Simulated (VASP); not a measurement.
Input of a VASP 6.6.1 run:

File INCAR:

```
SYSTEM = Ca8ClF15
  PREC = Accurate
  ENCUT = 520
  EDIFF = 1E-6
  ISMEAR = -1
  SIGMA = 0.01
  LREAL = Auto
  LASPH = .TRUE.
  NELM = 100
  ALGO = Fast
  ISIF = 2
  LWAVE = .FALSE.
  LCHARG = .FALSE.
  GGA = PE
  NBANDS = 114
```

The input KPOINTS:

```
regular mesh
0
G
  3 3 3
  0 0 0
```

Contents of POSCAR:

```
Ca8ClF15
1.0
    0.0000000000      5.4620000000      5.4620000000
    5.4620000000      0.0000000000      5.4620000000
    5.4620000000      5.4620000000      0.0000000000
Ca Cl F
8 1 15
Direct
   -0.0074448358     -0.0074448358     -0.0074448358
   -0.0074448358     -0.0074448358      0.5223345073
   -0.0074448358      0.5223345073     -0.0074448358
   -0.0025808359      0.5008602786      0.5008602786
    0.5223345073     -0.0074448358     -0.0074448358
    0.5008602786     -0.0025808359      0.5008602786
    0.5008602786      0.5008602786     -0.0025808359
    0.5008602786      0.5008602786      0.5008602786
    0.1250000000      0.1250000000      0.1250000000
    0.1223828885      0.1223828885      0.6276171115
    0.1223828885      0.6276171115      0.1223828885
    0.1223828885      0.6276171115      0.6276171115
    0.6276171115      0.1223828885      0.1223828885
    0.6276171115      0.1223828885      0.6276171115
    0.6276171115      0.6276171115      0.1223828885
    0.6250000000      0.6250000000      0.6250000000
    0.3750000000      0.3750000000      0.3750000000
    0.3819114651      0.3819114651      0.8680885349
    0.3819114651      0.8680885349      0.3819114651
    0.3819114651      0.8680885349      0.8680885349
    0.8680885349      0.3819114651      0.3819114651
    0.8680885349      0.3819114651      0.8680885349
    0.8680885349      0.8680885349      0.3819114651
    0.8750000000      0.8750000000      0.8750000000
```

Potentials or basis: VASP PAW PBE potentials, release 64 (Ca_sv, Cl, F).

Command:

```sh
$ cat potpaw_PBE.64/Ca_sv/POTCAR potpaw_PBE.64/Cl/POTCAR potpaw_PBE.64/F/POTCAR > POTCAR
$ mpirun -np 1 vasp_std > vasp.out
```

Estimate the band gap on the k mesh.

6.84 eV, direct.

What does it give for the pressure?

7.4 GPa.

Estimate the largest force.

0.029 eV/Å.

Forces on the atoms (eV/Å):
```
Ca   0.017  0.017  0.017
Ca  -0.017 -0.017  0.017
Ca  -0.017  0.017 -0.017
Ca  -0.011  0.011  0.011
Ca   0.017 -0.017 -0.017
Ca   0.011 -0.011  0.011
Ca   0.011  0.011 -0.011
Ca  -0.011 -0.011 -0.011
Cl   0.000  0.000  0.000
F    0.000  0.000  0.016
F    0.000  0.016  0.000
F   -0.016  0.000  0.000
F    0.016  0.000  0.000
F    0.000 -0.016  0.000
F    0.000  0.000 -0.016
F    0.000  0.000  0.000
F    0.000  0.000  0.000
F    0.000  0.000 -0.018
F    0.000 -0.018  0.000
F    0.018  0.000  0.000
F   -0.018  0.000  0.000
F    0.000  0.018  0.000
F    0.000  0.000  0.018
F    0.000  0.000  0.000
```

Time and hardware: the PBE single point behind this (24 atoms in its input) took 9.6 min of wall time on one MPI rank of Intel Xeon Platinum 8375C (Ice Lake). The host was shared with other jobs, which can slow a run.
